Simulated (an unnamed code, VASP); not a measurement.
**Li2Sb5P in two plane-wave programs**

Aim: how closely do two programs agree when they are given the same cell, functional and k mesh? The cell is invented: As first built, before any earlier steps moved the atoms (in the runner's words): it takes the LiSb3 structure with some of its atoms replaced by other elements, volume scaled by an estimate. It may not be a known or stable phase. The structure shown is frame 200 of VASP's trajectory.

Calculated with the unnamed code; plane waves, with VASP 6.6.1 beside it; single point at PBE.

## Step 1: The structure

The cell holds 32 atoms: 20 Sb, 4 P and 8 Li. Its edges and angles: a = 9.348 Å, b = 9.348 Å, c = 8.686 Å, α = 90.0°, β = 90.0°, γ = 90.0°. It derives from Li2Sb5P. As first built, before any earlier steps moved the atoms (in the runner's words): sites of the LiSb3 structure (space group 221) filled with other elements, volume scaled by an estimate.

## Step 2: VASP: dynamics, PBE

This run makes the geometry at which the two programs are then compared.

Lines of VASP's logs that name or quote its potential files are left out.

The input, INCAR:

```
SYSTEM = Li2Sb5P
PREC = Normal
ENCUT = 220
EDIFF = 1E-04
NELM = 120
ISMEAR = -1
SIGMA = 0.0776
LREAL = Auto
ALGO = VeryFast
GGA = PE
LWAVE = .FALSE.
LCHARG = .FALSE.
NCORE = 4
IBRION = 0
NSW = 200
POTIM = 1
TEBEG = 900
TEEND = 900
ISYM = 0
ISIF = 2
NELMIN = 4
MAXMIX = 40
NBLOCK = 1
RANDOM_SEED = 355581 0 0
NWRITE = 1
MDALGO = 1
ANDERSEN_PROB = 0.1
```

The input, POSCAR:

```
Li2Sb5P
1.0
    6.6102905705      6.6102905705      0.0000000000
   -6.6102905705      6.6102905705      0.0000000000
    0.0000000000      0.0000000000      8.6863821390
Sb P Li
20 4 8
Direct
    0.7633194968      0.0000000000      0.2500000000
    0.7633194968      0.0000000000      0.7500000000
    0.2633194968      0.5000000000      0.2500000000
    0.2633194968      0.5000000000      0.7500000000
    0.2366805032      0.0000000000      0.2500000000
    0.2366805032      0.0000000000      0.7500000000
    0.7366805032      0.5000000000      0.2500000000
    0.7366805032      0.5000000000      0.7500000000
    0.5000000000      0.7366805032      0.2500000000
    0.5000000000      0.7366805032      0.7500000000
    0.0000000000      0.2366805032      0.2500000000
    0.0000000000      0.2366805032      0.7500000000
    0.5000000000      0.2633194968      0.2500000000
    0.5000000000      0.2633194968      0.7500000000
    0.0000000000      0.7633194968      0.2500000000
    0.0000000000      0.7633194968      0.7500000000
    0.5000000000      0.0000000000      0.0000000000
    0.5000000000      0.0000000000      0.5000000000
    0.0000000000      0.5000000000      0.0000000000
    0.0000000000      0.5000000000      0.5000000000
    0.0000000000      0.0000000000      0.0000000000
    0.0000000000      0.0000000000      0.5000000000
    0.5000000000      0.5000000000      0.0000000000
    0.5000000000      0.5000000000      0.5000000000
    0.2500000000      0.7500000000      0.0000000000
    0.2500000000      0.7500000000      0.5000000000
    0.7500000000      0.2500000000      0.0000000000
    0.7500000000      0.2500000000      0.5000000000
    0.2500000000      0.2500000000      0.0000000000
    0.2500000000      0.2500000000      0.5000000000
    0.7500000000      0.7500000000      0.0000000000
    0.7500000000      0.7500000000      0.5000000000
```

The input, KPOINTS:

```
Automatic mesh
0
Gamma
1 1 1
0 0 0
```

The projector-augmented-wave data sets are Sb, P and Li (PBE family, release 64).

Command:

```console
mpirun -np 4 vasp_gam
```

Numbers of over 12 decimals in the logs are rounded to 6 here.

What it wrote:

```text
[banner, memory and clock lines left out]
running    4 mpi-ranks, on    1 nodes
[...]
LDA part: xc-table for (Slater+PW92), standard interpolation
 POSCAR, INCAR and KPOINTS ok, starting setup
[...]
prediction of wavefunctions initialized - no I/O
 entering main loop
       N       E                     dE             d eps       ncg     rms          rms(c)
RMM:   1     0.931230909654E+03    0.93123E+03   -0.22194E+04    81   0.572E+02
RMM:   2     0.262178352065E+03   -0.66905E+03   -0.67087E+03    81   0.152E+02
RMM:   3     0.337305637132E+02   -0.22845E+03   -0.26770E+03    81   0.826E+01
RMM:   4    -0.444533464397E+02   -0.78184E+02   -0.97221E+02    81   0.598E+01
[...]
RMM:  17    -0.111760898100E+03    0.72062E-03   -0.57049E-03   183   0.167E-01    0.170E-01
RMM:  18    -0.111760987106E+03   -0.89005E-04   -0.15383E-03   177   0.942E-02    0.628E-02
RMM:  19    -0.111761034197E+03   -0.47091E-04   -0.41633E-04   133   0.494E-02
[...]
13 T=   839. E= -.10840778E+03 F= -.11177136E+03 E0= -.11132878E+03  EK= 0.33636E+01 SP= 0.00E+00 SK= 0.00E+00
     14 T=   770. E= -.10867864E+03 F= -.11176301E+03 E0= -.11132100E+03  EK= 0.30844E+01 SP= 0.00E+00 SK= 0.00E+00
     15 T=   705. E= -.10893879E+03 F= -.11176197E+03 E0= -.11132131E+03  EK= 0.28232E+01 SP= 0.00E+00 SK= 0.00E+00
     16 T=   683. E= -.10902357E+03 F= -.11176178E+03 E0= -.11132266E+03  EK= 0.27382E+01 SP= 0.00E+00 SK= 0.00E+00
     17 T=   694. E= -.10898195E+03 F= -.11176344E+03 E0= -.11132661E+03  EK= 0.27815E+01 SP= 0.00E+00 SK= 0.00E+00
     18 T=   708. E= -.10893207E+03 F= -.11177089E+03 E0= -.11133554E+03  EK= 0.28388E+01 SP= 0.00E+00 SK= 0.00E+00
     19 T=   693. E= -.10901227E+03 F= -.11179057E+03 E0= -.11135660E+03  EK= 0.27783E+01 SP= 0.00E+00 SK= 0.00E+00
[...]
prediction of wavefunctions
       N       E                     dE             d eps       ncg     rms          rms(c)
RMM:   1    -0.111825023782E+03   -0.34451E-01   -0.76425E-02   162   0.665E-01    0.155E-01
RMM:   2    -0.111825486066E+03   -0.46228E-03   -0.10384E-02   163   0.288E-01    0.368E-02
RMM:   3    -0.111825776176E+03   -0.29011E-03   -0.33238E-03   181   0.137E-01    0.481E-02
[... the rest is left out ...]
```

Parts of OUTCAR (step 2):

```text
  Total       24.5708571     23.7929216      5.2211391      0.3287052      0.5505498      3.3859269
  in kB       51.8586087     50.2167183     11.0195998      0.6937566      1.1619760      7.1462488
  external PRESSURE =      37.6983089 kB  Pullay stress =       0.0000000 kB

 POSITION                                       TOTAL-FORCE (eV/Angst)
 -----------------------------------------------------------------------------------
      4.88772      5.12530      2.24963         0.618016     -0.036797     -0.231581
     -1.38518     11.54054      6.61295        -0.309331      0.613828     -0.729690
     -1.61378      5.01565      2.17175        -0.192253     -0.065453     -0.046004
     -1.34581      5.03724      6.65098        -0.707981     -1.295494     -0.534364
      1.57453      1.71492      2.27252        -0.611233     -0.125236      0.177416
     -5.13129      8.06226      6.47087        -0.063588     -0.699752      0.010768
      1.70182      7.97771      2.22827         0.473303     -0.229395      1.004111
      1.53640      8.39025      6.58297         0.084866     -0.272693     -0.429227
     -1.45594      8.00695      2.04492         0.110842     -1.426384      0.240919
     -1.58032      8.15355      6.58583        -0.989772      0.865158     -0.775065
      5.01908      7.92957      2.10191         0.374579      0.044350     -0.068368
     -1.60285      1.75695      6.39705         0.162476     -0.624511     -0.394152
      1.64507      4.87982      2.19329        -0.853435     -0.762958     -0.751629
      1.70680      5.07095      6.51284         0.212549      0.172765     -0.086732
[...]
-----------------------------------------------------------------------------------
    total drift:                                0.053685      0.030477      0.012482

  FREE ENERGIE OF THE ION-ELECTRON SYSTEM (eV)
  ---------------------------------------------------
  free  energy   TOTEN  =      -114.4122129638 eV

  energy  without entropy=     -113.9030637380  energy(sigma->0) =     -114.15763835

[... 3 further parts left out ...]
[key lines of the parts left out:]
E-fermi :   6.3044
```

The gap is under twice the smearing width, so the edge states are partly filled and the run can't tell a small gap from a semimetal.

## Step 3: unnamed code: single point, PBE

The unnamed code runs on its default PAW (the set named soft_2) files.

The same cell, functional, mesh and smearing now go to the unnamed code, which takes its cutoff from its data sets.

The input, input.yaml:

```yaml
crystal:
  lattice:
    - [6.610291, 6.610291, 0.0]
    - [-6.610291, 6.610291, 0.0]
    - [0.0, 0.0, 8.686382]
  atoms:
    - { symbol: Sb, position: [0.7573814073, 0.0179700863, 0.2589835446] }
    - { symbol: Sb, position: [0.7681478017, 0.9776966702, 0.7613010802] }
    - { symbol: Sb, position: [0.2573162059, 0.5014478183, 0.2500177865] }
    - { symbol: Sb, position: [0.2792184187, 0.4828118762, 0.7656791976] }
    - { symbol: Sb, position: [0.2488128737, 0.0106194266, 0.2616182434] }
    - { symbol: Sb, position: [0.2216972747, 0.9979552337, 0.7449443278] }
    - { symbol: Sb, position: [0.732156194, 0.4747065598, 0.2565242929] }
    - { symbol: Sb, position: [0.7508478069, 0.518422487, 0.7578499311] }
    - { symbol: Sb, position: [0.4955160824, 0.7157696235, 0.2354168859] }
    - { symbol: Sb, position: [0.4971962656, 0.7362663762, 0.7581791821] }
    - { symbol: Sb, position: [0.9794309358, 0.2201483263, 0.2419773848] }
    - { symbol: Sb, position: [0.0116562947, 0.2541338195, 0.736445968] }
    - { symbol: Sb, position: [0.493540829, 0.2446753857, 0.2524977603] }
    - { symbol: Sb, position: [0.512666689, 0.2544632301, 0.7497757985] }
    - { symbol: Sb, position: [0.0024821146, 0.7648143629, 0.2642786145] }
    - { symbol: Sb, position: [0.979418304, 0.7787266854, 0.7524938461] }
    - { symbol: Sb, position: [0.5096287743, 0.0223021195, 0.9744483952] }
    - { symbol: Sb, position: [0.4983468201, 0.9951539955, 0.5110326716] }
    - { symbol: Sb, position: [0.9987482397, 0.5006046632, 0.9875148249] }
    - { symbol: Sb, position: [0.9877809464, 0.5036974166, 0.4840101437] }
    - { symbol: P, position: [0.0358950839, 0.0045214575, 0.0513811159] }
    - { symbol: P, position: [0.0163161652, 7.9724e-06, 0.5044666468] }
    - { symbol: P, position: [0.4930892377, 0.5294866217, 0.9233251542] }
    - { symbol: P, position: [0.5580793947, 0.5912722753, 0.5015501275] }
    - { symbol: Li, position: [0.2397613055, 0.8129221543, 0.0382625816] }
    - { symbol: Li, position: [0.2348615212, 0.7374006681, 0.5017178614] }
    - { symbol: Li, position: [0.788864817, 0.2553966232, 0.9682136936] }
    - { symbol: Li, position: [0.6886429811, 0.2259566939, 0.4583822125] }
    - { symbol: Li, position: [0.2604550087, 0.2385281677, 0.0037719502] }
    - { symbol: Li, position: [0.2094298125, 0.1948292435, 0.5262276055] }
    - { symbol: Li, position: [0.7102892671, 0.6748329612, 0.0371029619] }
    - { symbol: Li, position: [0.7236879133, 0.7861288255, 0.4648397918] }
hamiltonian:
  xc: pbe
  pseudopotentials: { kind: paw }
kpoints:
  mp_grid: { grid: [1, 1, 1] }
scf:
  occupations: { method: fermi_dirac, width: 0.0776 }
  n_extra_bands: 12
output:
  forces: true
  stress: true
  eigenvalues: true
  write_density: true
  write_potential: true
  elf: true
  volumetric_format: npy
```

Command:

```console
dft run input.yaml --threads 8 --pin off --max-ram 18432MiB --backend cpu --events-out ev --progress --plain --runs-dir out
```

What it wrote:

```text
scf.n_extra_bands = 12 over 172 filled bands (N_el = 344.0): the run solves 184 bands
Engine: dft, aarch64-unknown-linux-gnu
Pseudopotentials: kind: paw
Pseudopotential: Sb, paw, valence charge 15, recommended cutoff 420 eV (normal), Sb.paw
Pseudopotential: P, paw, valence charge 5, recommended cutoff 420 eV (normal), P.paw
Pseudopotential: Li, paw, valence charge 3, recommended cutoff 420 eV (normal), Li.paw
Functional definition: PBE
  parameter kappa = 0.804
  parameter beta = 0.066725
  exchange = pbe_x(kappa = kappa, mu = beta*pi^2/3)
  correlation = pbe_c(beta = beta)
Crystal: 32 atoms, lattice volume = 759.119 Å³
Basis set: ecut = 420 eV, 14869 PW (Γ), exchange–correlation on 128×128×120 points (8 copies of the dense FFT grid, shifted against one another)
Bands: 184, of which v1, the nominal top of the filled ones, is band 172 counted from 1 (171 counted from 0)
Symmetry: 1 space group operations
Space group: P1 (ITA 1), of the structure as read, at distance tolerance 9.1e-5 Å
k-points: 1
Non-local potential: Sb, projectors of the file, l = 0: 2, l = 1: 2, l = 2: 2, l = 3: 2
Non-local potential: P, projectors of the file, l = 0: 2, l = 1: 2, l = 2: 2
Non-local potential: Li, projectors of the file, l = 0: 3, l = 1: 2, l = 2: 1
PAW form: soft (Blöchl's): semilocal exchange-correlation on the pseudo side does not see the compensation charge
PAW one-centre angular grid: Sb, 590 points (default); XC on 64 Gauss nodes
PAW one-centre angular grid: P, 110 points (default); XC on 64 Gauss nodes
PAW one-centre angular grid: Li, 110 points (default); XC on 64 Gauss nodes
Initial density: superposition of atomic densities (neutral atoms: chi_scale 0, normalization atom), corrected by the library's trained network
Initial wavefunctions: pseudopotential atomic-orbital guess
Functional: x = pbe(κ = 0.804, μ = 0.219515), c = pbe(β = 0.066725)
SCF iter   1: F=—  HF=-134345.460058 eV  |F-HF|=—  |Δ(HF+E_count)|=         —  Δρ=8.54e-3  dr2=3.13e0  ethr=1.77e-3  ⟨swp⟩=9.0  Hψ=855  notcnv=0
preconditioner: auto → Kerker (q_TF=auto, 2.391 Å⁻¹)  [metal: Δε(μ)=0.083 eV  Ē_g=5.467 eV  σ=0.078 eV  W_gap=0.26  n_scr=178 (ndim 8)  ℏωp=15.2 eV  f_vac=0.001  D(μ)=21.45/eV (n_scr^D=154)]
SCF iter   2: F=—  HF=-134345.150318 eV  |F-HF|=—  |Δ(HF+E_count)|=   3.10e-1  Δρ=4.86e-3  dr2=9.13e-1  ethr=9.09e-4  ⟨swp⟩=1.0  Hψ=230  notcnv=0
SCF iter   3: F=—  HF=-134345.018975 eV  |F-HF|=—  |Δ(HF+E_count)|=   1.31e-1  Δρ=1.62e-3  dr2=6.20e-2  ethr=2.65e-4  ⟨swp⟩=2.0  Hψ=232  notcnv=0
SCF iter   4: F=—  HF=-134345.011455 eV  |F-HF|=—  |Δ(HF+E_count)|=   7.52e-3  Δρ=6.47e-4  dr2=9.10e-3  ethr=1.80e-5  ⟨swp⟩=2.0  Hψ=231  notcnv=0
SCF iter   5: F=—  HF=-134345.011228 eV  |F-HF|=—  |Δ(HF+E_count)|=   2.27e-4  Δρ=2.44e-4  dr2=1.44e-3  ethr=2.64e-6  ⟨swp⟩=2.0  Hψ=250  notcnv=0
SCF iter   6: F=—  HF=-134345.011357 eV  |F-HF|=—  |Δ(HF+E_count)|=   1.29e-4  Δρ=9.72e-5  dr2=2.12e-4  ethr=4.19e-7  ⟨swp⟩=2.0  Hψ=243  notcnv=0
SCF iter   7: F=—  HF=-134345.011310 eV  |F-HF|=—  |Δ(HF+E_count)|=   4.71e-5  Δρ=4.42e-5  dr2=5.26e-5  ethr=6.16e-8  ⟨swp⟩=3.0  Hψ=416  notcnv=0
SCF iter   8: F=—  HF=-134345.011588 eV  |F-HF|=—  |Δ(HF+E_count)|=   2.79e-4  Δρ=1.77e-5  dr2=8.86e-6  ethr=1.53e-8  ⟨swp⟩=2.0  Hψ=231  notcnv=0
SCF iter   9: F=—  HF=-134345.011589 eV  |F-HF|=—  |Δ(HF+E_count)|=   7.21e-7  Δρ=6.99e-6  dr2=1.01e-6  ethr=2.57e-9  ⟨swp⟩=2.0  Hψ=236  notcnv=0
SCF iter  10: F=—  HF=-134345.011589 eV  |F-HF|=—  |Δ(HF+E_count)|=   7.75e-8  Δρ=3.27e-6  dr2=2.67e-7  ethr=2.93e-10  ⟨swp⟩=3.0  Hψ=423  notcnv=0
SCF iter  11: F=-134345.011589 eV  HF=-134345.011589 eV  |F-HF|=1.40e-8  |Δ(HF+E_count)|=   5.01e-9  Δρ=1.26e-6  dr2=3.81e-8  ethr=2.91e-11  ⟨swp⟩=15.0  Hψ=1490  notcnv=0
SCF 1 converged in 11 iterations: F = -134345.011589 eV  dr2 = 3.81e-8
  greatest PAW one-centre occupation: 1.000 electrons in one spin orbital (limit 2), on the Li atom at site 27 (counted from 0), in its partial waves of l = 0
SCF converged after 11 iterations
Free energy (F): -134345.011589 eV
Harris-Foulkes:  -134345.011589 eV  (|F-HF|=1.40e-8)
Internal energy: -134344.505053 eV  (E = F + TS)
E sigma→0 (E₀):  -134344.758321 eV
Entropy (-TS):   -0.506536 eV (-15.829 meV/atom)
Fermi energy:    8.772703 eV
--- Per-component energies (eV) ---
  E_band       = -4058.137828
  E_kinetic    = 4601.579848
  E_local      = -34604.100660  (includes V_loc(G=0)·N_el)
  E_nonlocal   = 7111.587328
  E_hartree    = 15562.573830
  E_xc         = -3104.537679
  E_vxc        = -2283.948161  (∫ρ·V_xc dr)
  E_paw        = -93946.112499  (= ΣΔE_a)
  E_vpaw       = -10008.406105  (= ΣTr[D̂ρ^β])
  E_aug_tail   = 0.000093  (compensation charges beyond the density's cutoff)
  E_ewald      = -29965.495314
  E_smearing   = -0.506536  (= −TS)
  E_closure    = 0.000000  (closes the sum)
  Σ components = -134345.011589   (vs F -134345.011589, Δ=0.00e0)
--- Forces (eV/Å), atoms counted from 1 ---
  atom   1  Sb     0.61774415    -0.00923369    -0.23312222
  atom   2  Sb    -0.27822492     0.61847555    -0.73386940
  atom   3  Sb    -0.19395107    -0.06364103    -0.04361526
  atom   4  Sb    -0.66558824    -1.25393011    -0.49687986
  atom   5  Sb    -0.61632010    -0.13245731     0.16341445
  atom   6  Sb    -0.07320331    -0.70097378     0.00832864
  atom   7  Sb     0.46287420    -0.23028461     1.00551614
  atom   8  Sb     0.07840700    -0.27158769    -0.41621640
  atom   9  Sb     0.12256856    -1.43454366     0.25040977
  atom  10  Sb    -0.93708490     0.80997194    -0.74896363
  atom  11  Sb     0.38310642     0.00608070    -0.08379297
  atom  12  Sb     0.16574942    -0.62403707    -0.39296636
  atom  13  Sb    -0.85160624    -0.75553191    -0.75109657
  atom  14  Sb     0.20593063     0.16774354    -0.08284451
  atom  15  Sb    -0.62847745     0.61930227    -0.11582939
  atom  16  Sb     0.34790490    -0.21444884    -0.59969253
  atom  17  Sb    -0.52514212     0.01440454     0.57278863
  atom  18  Sb    -0.33435918     0.08068947     0.51156279
  atom  19  Sb     0.36498385     0.20766976     0.42122595
  atom  20  Sb    -0.14964204    -0.15511372     0.02780465
  atom  21  P      0.45255357     0.40249691     1.42399117
  atom  22  P      0.38247831    -0.35757867    -0.17990543
  atom  23  P      1.04009130     0.95507483     0.99231638
  atom  24  P     -0.27572173     0.57502602    -0.23492272
  atom  25  Li     0.24134225    -0.23688564    -0.22849371
  atom  26  Li    -0.06634958     0.12277408    -0.05208380
  atom  27  Li     0.09284485    -0.18397712    -0.00456246
  atom  28  Li     0.23206225     0.77473594     0.82709068
  atom  29  Li    -0.04225761    -0.20574650    -0.03303470
  atom  30  Li    -0.01118606     0.33682848    -0.66781358
  atom  31  Li     0.05369255     0.52665472    -0.33242078
  atom  32  Li     0.40477826     0.61199238     0.22769857
  max |Σ_I F_I| component: 5.02e-5 eV/Å
--- Stress (GPa, compression-positive) ---
        5.284495       0.071327       0.698406
        0.071327       5.119755       0.128026
        0.698406       0.128026       1.210195
  P = ⅓ Tr σ = 3.8715 GPa (38.715 kbar)
--- Band table (eV) ---
  k-point 0: bands = [... 168 lower, 8.4721, 8.6001, 8.6546, 8.7397, 8.7969, 8.8986, 8.9565, 9.0554, ... 8 higher]
```

Run time: 6.1 s. Hardware: 8 threads of Arm Neoverse N1, shared host; peak memory 0.83 GiB; 40 s of CPU time.

The column dr2 measures how far the density is from self-consistency, as an energy; F and HF (Harris–Foulkes) agree once it is small.

The run ends at a pressure of 3.87 GPa, with forces up to 1.7 eV/Å.

## Step 4: Differences

Known differences besides the potentials themselves: the data sets hold 344 valence electrons in the unnamed code (default PAW (the set named soft_2) files) and 128 in VASP; the cutoff is 420 eV in the unnamed code and 220 eV in VASP (PREC = Normal, projectors in real space); VASP leaves aspherical gradient terms in its spheres out (LASPH is not set), the unnamed code keeps them. Total energies have different zeros and are not compared.

Forces on 7 of the 32 atoms, those with the largest forces and the largest differences (eV/Å; atoms numbered as in POSCAR):

| atom | unnamed code x, y, z | VASP x, y, z |
| --- | --- | --- |
| Sb4 | -0.666, -1.254, -0.497 | -0.708, -1.295, -0.534 |
| Sb9 | 0.123, -1.435, 0.250 | 0.111, -1.426, 0.241 |
| Sb10 | -0.937, 0.810, -0.749 | -0.990, 0.865, -0.775 |
| Sb13 | -0.852, -0.756, -0.751 | -0.853, -0.763, -0.752 |
| P21 | 0.453, 0.402, 1.424 | 0.461, 0.389, 1.407 |
| P23 | 1.040, 0.955, 0.992 | 1.111, 0.969, 1.047 |
| Li28 | 0.232, 0.775, 0.827 | 0.232, 0.783, 0.837 |

The forces differ by 17 meV/Å r.m.s., which is 3.4 % of the r.m.s. force of 0.52 eV/Å (both taken over all components). VASP's last cycles still show a density residual of 5e-03, so its state may not be settled.

## Step 5: What the set-up changes

Further runs change the set-up of one program: the unnamed code's method, potentials or start, or VASP's data sets, cutoff or form of LDA. The table gives the unnamed code less VASP for each quantity, since a change that brings one quantity closer may part another.

| run | r.m.s. force difference (meV/Å) |
| --- | --- |
| as above | 17 |
| unnamed code's larger PAW set (cutoff 780 eV) | 18 |
| norm-conserving potentials (cutoff 1088 eV) | 17 |

Wall times of the further runs, in the table's order: the unnamed code 13 s and the unnamed code 29 s, on 8 threads of Arm Neoverse N1, shared host.

## Step 6: Outcome

| Item | Value |
| --- | --- |
| r.m.s. force difference (single point, PBE) | 3.4 % of the r.m.s. force |

The r.m.s. force difference is 3.4 % of the r.m.s. force (single point, PBE), beyond the 3 % picked in this series as the mark of a large difference. For single point, PBE, no further run moves any of the tabulated differences by more than a quarter of its size. How closely two codes agree says nothing of how well the functional describes the real material.

[Lines on the potential files, build, host, timing and source positions are cut from VASP's logs without a mark.]

[Logs are printed without paths, hosts, clocks, repeated set-up lines and the standing remarks that a program may print on its own settings, such as how far it seeks lower states.]

[Hosts, paths, dates, database ids (printed as entryN), source tags and the programs' standing remarks are cut or masked in the printed files.]
